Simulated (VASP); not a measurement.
# Gap, carriers and strain in K2Se (Fm-3m), part 4 of 8

The runs below take K2Se at its given cell and follow the band edges through several levels. The start is a cell from a database of measured crystal structures.

VASP 6.6.1, plane waves and PAW; the level of theory is named at each step.

So far, least gap on mesh and path (eV): step 3 (bands on a dense mesh, LDA) 1.90; step 5 (bands with spin-orbit coupling, LDA, spin-orbit coupling) 1.81.

**7. Dielectric tensor, Born charges and zone-centre modes**

This step: LDA; plane waves and PAW (K_sv, Se) (VASP 6.6.1).

Perturbation theory gives the screening, the Born charges and the zone-centre modes; it wants a tight threshold.

Contents of INCAR:

```
SYSTEM = K2Se
PREC = Accurate
ENCUT = 400
EDIFF = 1E-08
NELM = 100
ISMEAR = 0
SIGMA = 0.02
LREAL = .FALSE.
ALGO = Normal
GGA = CA
NBANDS = 18
LORBIT = 11
LWAVE = .FALSE.
LCHARG = .FALSE.
KPAR = 4
IBRION = 8
LEPSILON = .TRUE.
```

Contents of POSCAR:

```
K2Se
1.0
    0.0000000000      3.8380000000      3.8380000000
    3.8380000000      0.0000000000      3.8380000000
    3.8380000000      3.8380000000      0.0000000000
K Se
2 1
Direct
    0.2500000000      0.2500000000      0.2500000000
    0.7500000000      0.7500000000      0.7500000000
    0.0000000000      0.0000000000      0.0000000000
```

Contents of KPOINTS:

```
Automatic mesh
0
Gamma
10 10 10
0 0 0
```

PAW data sets: K_sv and Se (LDA family, release 64).

Command:

```console
> mpirun -np 4 vasp_std
```

Output:

```text
[... set-up lines as in an earlier step ...]
 entering main loop
       N       E                     dE             d eps       ncg     rms          rms(c)
DAV:   1     0.133986631722E+03    0.13399E+03   -0.94946E+03  1700   0.936E+02
DAV:   2     0.905653276275E+00   -0.13308E+03   -0.13035E+03  1856   0.297E+02
DAV:   3    -0.106275949437E+02   -0.11533E+02   -0.11496E+02  3054   0.639E+01
DAV:   4    -0.109175445083E+02   -0.28995E+00   -0.28982E+00  2402   0.946E+00
DAV:   5    -0.109266286363E+02   -0.90841E-02   -0.90835E-02  2760   0.119E+00    0.503E+00
DAV:   6    -0.997072387786E+01    0.95590E+00   -0.24266E+00  2254   0.610E+00    0.408E+00
DAV:   7    -0.986759204334E+01    0.10313E+00   -0.85065E-01  2240   0.291E+00    0.282E+00
DAV:   8    -0.987929013883E+01   -0.11698E-01   -0.27783E-01  1858   0.215E+00    0.120E+00
DAV:   9    -0.986036492576E+01    0.18925E-01   -0.77000E-02  1920   0.886E-01    0.414E-01
DAV:  10    -0.986122224118E+01   -0.85732E-03   -0.62577E-03  2128   0.326E-01    0.100E-01
DAV:  11    -0.986121135610E+01    0.10885E-04   -0.91243E-04  2306   0.941E-02    0.111E-01
DAV:  12    -0.986123569235E+01   -0.24336E-04   -0.13195E-04  2050   0.419E-02    0.469E-02
DAV:  13    -0.986122353835E+01    0.12154E-04   -0.12188E-04  2302   0.373E-02    0.599E-03
DAV:  14    -0.986122378254E+01   -0.24420E-06   -0.43796E-06  2314   0.130E-02    0.336E-03
DAV:  15    -0.986122389057E+01   -0.10803E-06   -0.47218E-07  2654   0.267E-03    0.339E-03
DAV:  16    -0.986122379673E+01    0.93838E-07   -0.42713E-07  1576   0.163E-03    0.109E-03
DAV:  17    -0.986122379722E+01   -0.48726E-09   -0.35672E-08  1820   0.859E-04
   1 F= -.98612238E+01 E0= -.98612238E+01  d E =-.171810E-12
 Linear response reoptimize wavefunctions to high precision
DAV:   1    -0.986122379732E+01   -0.10232E-09   -0.46959E-09  1828   0.387E-04
DAV:   2    -0.986122379730E+01    0.21828E-10   -0.24974E-10  1160   0.905E-05
 Linear response G [H, r] |phi>, progress :
  Direction:   1
       N       E                     dE             d eps       ncg     rms
RMM:   1    -0.788094234936E+02   -0.78809E+02    0.67234E+02  3363   0.126E+02
RMM:   2    -0.797654812989E+02   -0.95606E+00   -0.15019E+01  3263   0.277E+01
RMM:   3    -0.805913628367E+02   -0.82588E+00   -0.49003E+00  4076   0.863E+00
RMM:   4    -0.807074544543E+02   -0.11609E+00   -0.13498E+00  4220   0.320E+00
RMM:   5    -0.807437566288E+02   -0.36302E-01   -0.39146E-01  4216   0.156E+00
RMM:   6    -0.807490646508E+02   -0.53080E-02   -0.10472E-01  4256   0.845E-01
RMM:   7    -0.807521002233E+02   -0.30356E-02   -0.29730E-02  4305   0.460E-01
RMM:   8    -0.807527553820E+02   -0.65516E-03    0.14430E-02  4298   0.254E-01
RMM:   9    -0.807529819115E+02   -0.22653E-03    0.90997E-03  4386   0.141E-01
RMM:  10    -0.807530325732E+02   -0.50662E-04    0.49852E-03  4331   0.814E-02
RMM:  11    -0.807530523999E+02   -0.19827E-04    0.33678E-03  4217   0.468E-02
RMM:  12    -0.807530612612E+02   -0.88613E-05    0.13502E-03  4082   0.289E-02
RMM:  13    -0.807530617297E+02   -0.46844E-06    0.49742E-03  4001   0.181E-02
RMM:  14    -0.807530575652E+02    0.41645E-05    0.38791E-03  3889   0.124E-02
RMM:  15    -0.807530561393E+02    0.14259E-05    0.39763E-03  3819   0.913E-03
RMM:  16    -0.807530553325E+02    0.80684E-06    0.33135E-03  3760   0.730E-03
RMM:  17    -0.807530545999E+02    0.73261E-06    0.37353E-03  3722   0.619E-03
RMM:  18    -0.807530507285E+02    0.38713E-05    0.33662E-03  3683   0.555E-03
RMM:  19    -0.807530555925E+02   -0.48639E-05    0.36916E-03  3643   0.513E-03
RMM:  20    -0.807530518981E+02    0.36944E-05    0.38101E-03  3633   0.490E-03
RMM:  21    -0.807530527984E+02   -0.90030E-06    0.39408E-03  3577   0.474E-03
RMM:  22    -0.807530491858E+02    0.36126E-05    0.40053E-03  3538   0.464E-03
RMM:  23    -0.807530497705E+02   -0.58468E-06    0.39164E-03  3495   0.458E-03
 Linear response G [H, r] |phi>, progress :
  Direction:   2
       N       E                     dE             d eps       ncg     rms
RMM:   1    -0.788739976309E+02   -0.78874E+02    0.67082E+02  3415   0.123E+02
RMM:   2    -0.796426041009E+02   -0.76861E+00   -0.14879E+01  3269   0.271E+01
RMM:   3    -0.804918876912E+02   -0.84928E+00   -0.49011E+00  4046   0.859E+00
RMM:   4    -0.806196843997E+02   -0.12780E+00   -0.14599E+00  4245   0.330E+00
RMM:   5    -0.806543652054E+02   -0.34681E-01   -0.41213E-01  4258   0.160E+00
RMM:   6    -0.806601796291E+02   -0.58144E-02   -0.12750E-01  4295   0.884E-01
RMM:   7    -0.806629831753E+02   -0.28035E-02   -0.35051E-02  4317   0.476E-01
RMM:   8    -0.806636540241E+02   -0.67085E-03    0.89133E-03  4312   0.271E-01
RMM:   9    -0.806638835952E+02   -0.22957E-03    0.72157E-03  4383   0.149E-01
RMM:  10    -0.806639756561E+02   -0.92061E-04    0.85252E-03  4318   0.877E-02
RMM:  11    -0.806639795004E+02   -0.38443E-05    0.11799E-02  4222   0.508E-02
RMM:  12    -0.806640044072E+02   -0.24907E-04    0.10584E-02  4089   0.318E-02
RMM:  13    -0.806639854328E+02    0.18974E-04    0.85576E-03  3968   0.198E-02
RMM:  14    -0.806640016208E+02   -0.16188E-04    0.87087E-03  3889   0.136E-02
RMM:  15    -0.806639995134E+02    0.21074E-05    0.78090E-03  3824   0.980E-03
RMM:  16    -0.806639979240E+02    0.15894E-05    0.74724E-03  3798   0.767E-03
RMM:  17    -0.806639970910E+02    0.83306E-06    0.67723E-03  3726   0.629E-03
RMM:  18    -0.806639950653E+02    0.20256E-05    0.70906E-03  3676   0.550E-03
RMM:  19    -0.806639967992E+02   -0.17339E-05    0.68241E-03  3643   0.500E-03
RMM:  20    -0.806639986518E+02   -0.18526E-05    0.68556E-03  3634   0.470E-03
RMM:  21    -0.806639960925E+02    0.25593E-05    0.67531E-03  3563   0.451E-03
RMM:  22    -0.806639996524E+02   -0.35598E-05    0.66171E-03  3550   0.439E-03
RMM:  23    -0.806639986785E+02    0.97383E-06    0.65752E-03  3508   0.431E-03
 Linear response G [H, r] |phi>, progress :
  Direction:   3
       N       E                     dE             d eps       ncg     rms
RMM:   1    -0.757769872731E+02   -0.75777E+02    0.69254E+02  3252   0.122E+02
RMM:   2    -0.789083285278E+02   -0.31313E+01   -0.11515E+01  3228   0.250E+01
RMM:   3    -0.795403101158E+02   -0.63198E+00   -0.34512E+00  3979   0.765E+00
RMM:   4    -0.796208164717E+02   -0.80506E-01   -0.77808E-01  4013   0.253E+00
RMM:   5    -0.796450354762E+02   -0.24219E-01   -0.24714E-01  4130   0.122E+00
RMM:   6    -0.796487511077E+02   -0.37156E-02   -0.69386E-02  4105   0.639E-01
RMM:   7    -0.796505151298E+02   -0.17640E-02   -0.10690E-02  4138   0.358E-01
RMM:   8    -0.796509714417E+02   -0.45631E-03   -0.30211E-06  4114   0.201E-01
[...]
RMM:  23    -0.846450378699E+00    0.61367E-07   -0.26533E-06  5013   0.188E-04    0.152E-05
RMM:  24    -0.846450328257E+00    0.50442E-07   -0.21868E-06  4994   0.187E-04    0.572E-06
 change of polarisation eV/A/(eV/A) component  1 :     1.511     0.133     0.043
 dielectric tensor                  component  1 :     3.418     0.213     0.070
 Linear response to external field, progress :
  Direction:   2
       N       E                     dE             d eps       ncg     rms          rms(c)
RMM:   1    -0.826153766306E+00   -0.82615E+00   -0.25075E+00  8206   0.452E+00
RMM:   2    -0.910404873406E+00   -0.84251E-01   -0.14621E-01  8145   0.132E+00    0.222E+00
RMM:   3    -0.797897800174E+00    0.11251E+00   -0.15511E-01  6631   0.184E+00    0.116E+00
RMM:   4    -0.814791525085E+00   -0.16894E-01   -0.16282E-01  7229   0.165E+00    0.289E-01
RMM:   5    -0.841405538403E+00   -0.26614E-01   -0.28262E-02  7942   0.649E-01    0.547E-02
RMM:   6    -0.844417769435E+00   -0.30122E-02   -0.94837E-03  8619   0.283E-01    0.521E-02
RMM:   7    -0.846104763722E+00   -0.16870E-02   -0.37164E-03  8336   0.131E-01    0.333E-02
RMM:   8    -0.846246958322E+00   -0.14219E-03   -0.25991E-03  9013   0.672E-02    0.127E-02
RMM:   9    -0.846507113360E+00   -0.26016E-03   -0.14719E-03  8564   0.374E-02    0.479E-03
RMM:  10    -0.846523338041E+00   -0.16225E-04   -0.70599E-04  9637   0.179E-02    0.270E-03
RMM:  11    -0.846481062217E+00    0.42276E-04   -0.37352E-04  9102   0.951E-03    0.975E-04
RMM:  12    -0.846459051260E+00    0.22011E-04   -0.20355E-04  9716   0.470E-03    0.858E-04
RMM:  13    -0.846456173609E+00    0.28777E-05   -0.12609E-04  9396   0.242E-03    0.242E-04
RMM:  14    -0.846451653407E+00    0.45202E-05   -0.51371E-05  9360   0.128E-03    0.193E-04
RMM:  15    -0.846450762972E+00    0.89044E-06   -0.33324E-05  8783   0.722E-04    0.162E-04
RMM:  16    -0.846450870829E+00   -0.10786E-06   -0.14152E-05  7380   0.444E-04    0.199E-04
RMM:  17    -0.846454753926E+00   -0.38831E-05   -0.96221E-06  7463   0.336E-04    0.362E-04
RMM:  18    -0.846454392961E+00    0.36096E-06   -0.30410E-06  6195   0.256E-04    0.341E-04
RMM:  19    -0.846454251108E+00    0.14185E-06   -0.19657E-06  5841   0.225E-04    0.340E-04
RMM:  20    -0.846454319879E+00   -0.68772E-07    0.23000E-07  5368   0.205E-04    0.345E-04
 change of polarisation eV/A/(eV/A) component  2 :     0.091     1.511    -0.039
 dielectric tensor                  component  2 :     0.145     3.418    -0.063
 Linear response to external field, progress :
  Direction:   3
       N       E                     dE             d eps       ncg     rms          rms(c)
RMM:   1    -0.826148252672E+00   -0.82615E+00   -0.25075E+00  8205   0.452E+00
RMM:   2    -0.910404788453E+00   -0.84257E-01   -0.14620E-01  8143   0.132E+00    0.222E+00
RMM:   3    -0.797905107979E+00    0.11250E+00   -0.15511E-01  6632   0.184E+00    0.116E+00
RMM:   4    -0.814810136011E+00   -0.16905E-01   -0.16297E-01  7229   0.165E+00    0.289E-01
RMM:   5    -0.841402624853E+00   -0.26592E-01   -0.28213E-02  7939   0.648E-01    0.547E-02
RMM:   6    -0.844410959935E+00   -0.30083E-02   -0.94271E-03  8613   0.283E-01    0.520E-02
RMM:   7    -0.846103949108E+00   -0.16930E-02   -0.30136E-03  8334   0.132E-01    0.333E-02
RMM:   8    -0.846245413906E+00   -0.14146E-03   -0.21002E-03  9020   0.675E-02    0.129E-02
RMM:   9    -0.846507767378E+00   -0.26235E-03   -0.99399E-04  8548   0.378E-02    0.474E-03
RMM:  10    -0.846524504925E+00   -0.16738E-04   -0.53946E-04  9640   0.181E-02    0.279E-03
RMM:  11    -0.846482121375E+00    0.42384E-04   -0.28920E-04  9102   0.970E-03    0.102E-03
RMM:  12    -0.846460474873E+00    0.21647E-04   -0.17627E-04  9703   0.482E-03    0.918E-04
RMM:  13    -0.846457513975E+00    0.29609E-05   -0.97628E-05  9413   0.250E-03    0.281E-04
RMM:  14    -0.846452232723E+00    0.52813E-05   -0.49231E-05  9326   0.133E-03    0.204E-04
RMM:  15    -0.846449556058E+00    0.26767E-05   -0.26664E-05  8915   0.772E-04    0.539E-05
RMM:  16    -0.846449747238E+00   -0.19118E-06   -0.11973E-05  7647   0.472E-04    0.572E-05
RMM:  17    -0.846449018255E+00    0.72898E-06   -0.68886E-06  7084   0.338E-04    0.272E-05
RMM:  18    -0.846449347545E+00   -0.32929E-06   -0.21067E-06  5799   0.259E-04    0.187E-05
RMM:  19    -0.846449109155E+00    0.23839E-06   -0.72792E-07  5436   0.224E-04    0.139E-05
RMM:  20    -0.846449125273E+00   -0.16119E-07    0.68511E-07  5191   0.206E-04    0.122E-05
RMM:  21    -0.846448981163E+00    0.14411E-06    0.90486E-07  5173   0.198E-04    0.537E-06
 change of polarisation eV/A/(eV/A) component  3 :    -0.002     0.046     1.511
 dielectric tensor                  component  3 :    -0.003     0.074     3.418
 Linear response DOF=           2
 Linear response progress:
  Degree of freedom:   1/  2
       N       E                     dE             d eps       ncg     rms          rms(c)
RMM:   1    -0.317095913920E+00   -0.31710E+00    0.23570E-01  8987   0.434E+00
RMM:   2    -0.311772468190E+00    0.53234E-02   -0.41137E-02 11592   0.117E+00    0.673E-02
RMM:   3    -0.313574795376E+00   -0.18023E-02   -0.47006E-03 13220   0.328E-01    0.432E-02
RMM:   4    -0.313668457005E+00   -0.93662E-04   -0.25486E-04 14835   0.686E-02    0.262E-02
RMM:   5    -0.313704716573E+00   -0.36260E-04   -0.31153E-05 14611   0.261E-02    0.209E-03
RMM:   6    -0.313701994012E+00    0.27226E-05   -0.76994E-06 15996   0.111E-02    0.213E-03
RMM:   7    -0.313699879296E+00    0.21147E-05   -0.16296E-06 15602   0.429E-03    0.123E-03
RMM:   8    -0.313692555418E+00    0.73239E-05    0.20042E-07 14904   0.225E-03    0.501E-04
RMM:   9    -0.313694546338E+00   -0.19909E-05    0.99095E-07 15838   0.127E-03    0.103E-04
RMM:  10    -0.313694055611E+00    0.49073E-06   -0.65909E-07 16467   0.708E-04    0.609E-05
RMM:  11    -0.313694134682E+00   -0.79071E-07    0.44675E-07 15867   0.433E-04    0.261E-05
RMM:  12    -0.313694229846E+00   -0.95164E-07   -0.26286E-07 16242   0.302E-04    0.137E-05
RMM:  13    -0.313694202037E+00    0.27810E-07    0.32688E-08 16276   0.224E-04    0.130E-05
RMM:  14    -0.313694195290E+00    0.67465E-08   -0.70758E-08 15881   0.181E-04    0.125E-05
 first order change of Fermi-energy  -0.13037E+00
 force on displaced ion       1 direction 1 :  -1.380   0.000   0.000
 Born effective charge ion    1 direction 1 :   0.955   0.000   0.000
 Linear response progress:
  Degree of freedom:   2/  2
       N       E                     dE             d eps       ncg     rms          rms(c)
RMM:   1    -0.912933228187E-01   -0.91293E-01    0.69634E-02  7833   0.967E-01
RMM:   2    -0.901052526786E-01    0.11881E-02   -0.30956E-03  6774   0.227E-01    0.961E-02
RMM:   3    -0.903382221789E-01   -0.23297E-03   -0.44902E-04  7185   0.804E-02    0.579E-02
RMM:   4    -0.907331559798E-01   -0.39493E-03   -0.22694E-04  6738   0.571E-02    0.121E-02
RMM:   5    -0.906829589082E-01    0.50197E-04   -0.39576E-05  7586   0.211E-02    0.603E-03
RMM:   6    -0.906935197057E-01   -0.10561E-04   -0.70442E-06  7985   0.795E-03    0.195E-03
RMM:   7    -0.906975545413E-01   -0.40348E-05   -0.10947E-06  8392   0.318E-03    0.105E-03
RMM:   8    -0.906959059467E-01    0.16486E-05   -0.42858E-07  8433   0.148E-03    0.263E-04
RMM:   9    -0.906957408818E-01    0.16506E-06    0.12061E-05  8848   0.724E-04    0.119E-04
RMM:  10    -0.906957017940E-01    0.39088E-07   -0.13173E-06  9470   0.358E-04    0.401E-05
RMM:  11    -0.906957507684E-01   -0.48974E-07    0.33435E-06  9285   0.162E-04    0.455E-05
RMM:  12    -0.906956682168E-01    0.82552E-07   -0.25564E-08  9021   0.100E-04    0.166E-05
RMM:  13    -0.906956584224E-01    0.97945E-08    0.58071E-07  9638   0.643E-05    0.691E-06
RMM:  14    -0.906956754107E-01   -0.16988E-07    0.93356E-08  9310   0.507E-05    0.446E-06
RMM:  15    -0.906956737315E-01    0.16792E-08    0.96385E-08  8403   0.457E-05    0.254E-06
 first order change of Fermi-energy   0.19465E-02
 force on displaced ion       3 direction 1 :  -1.819   0.000   0.000
 Born effective charge ion    3 direction 1 :  -1.909   0.000   0.000
 Born effective charges drift removed
 Linear response finished
```

Elapsed: 14 min, on 4 MPI ranks of AMD EPYC 7R43, shared host; peak memory 2.5 GiB.

(Part 4 of 8 ends here.)

[Lines on the potential files, build, host, timing and source positions are cut from VASP's logs without a mark.]

[Logs are printed without paths, hosts, clocks, repeated set-up lines and the standing remarks that a program may print on its own settings, such as how far it seeks lower states.]

[Hosts, paths, dates, database ids (printed as entryN), source tags and the programs' standing remarks are cut or masked in the printed files.]

[In band tables of VASP the shares of atoms and orbitals are scaled to a sum of 1 inside the atoms' spheres.]

[Gaps and slopes under strain along one axis are those of the sampled path and mesh points; where strain splits equal valleys, another of them can be the edge.]
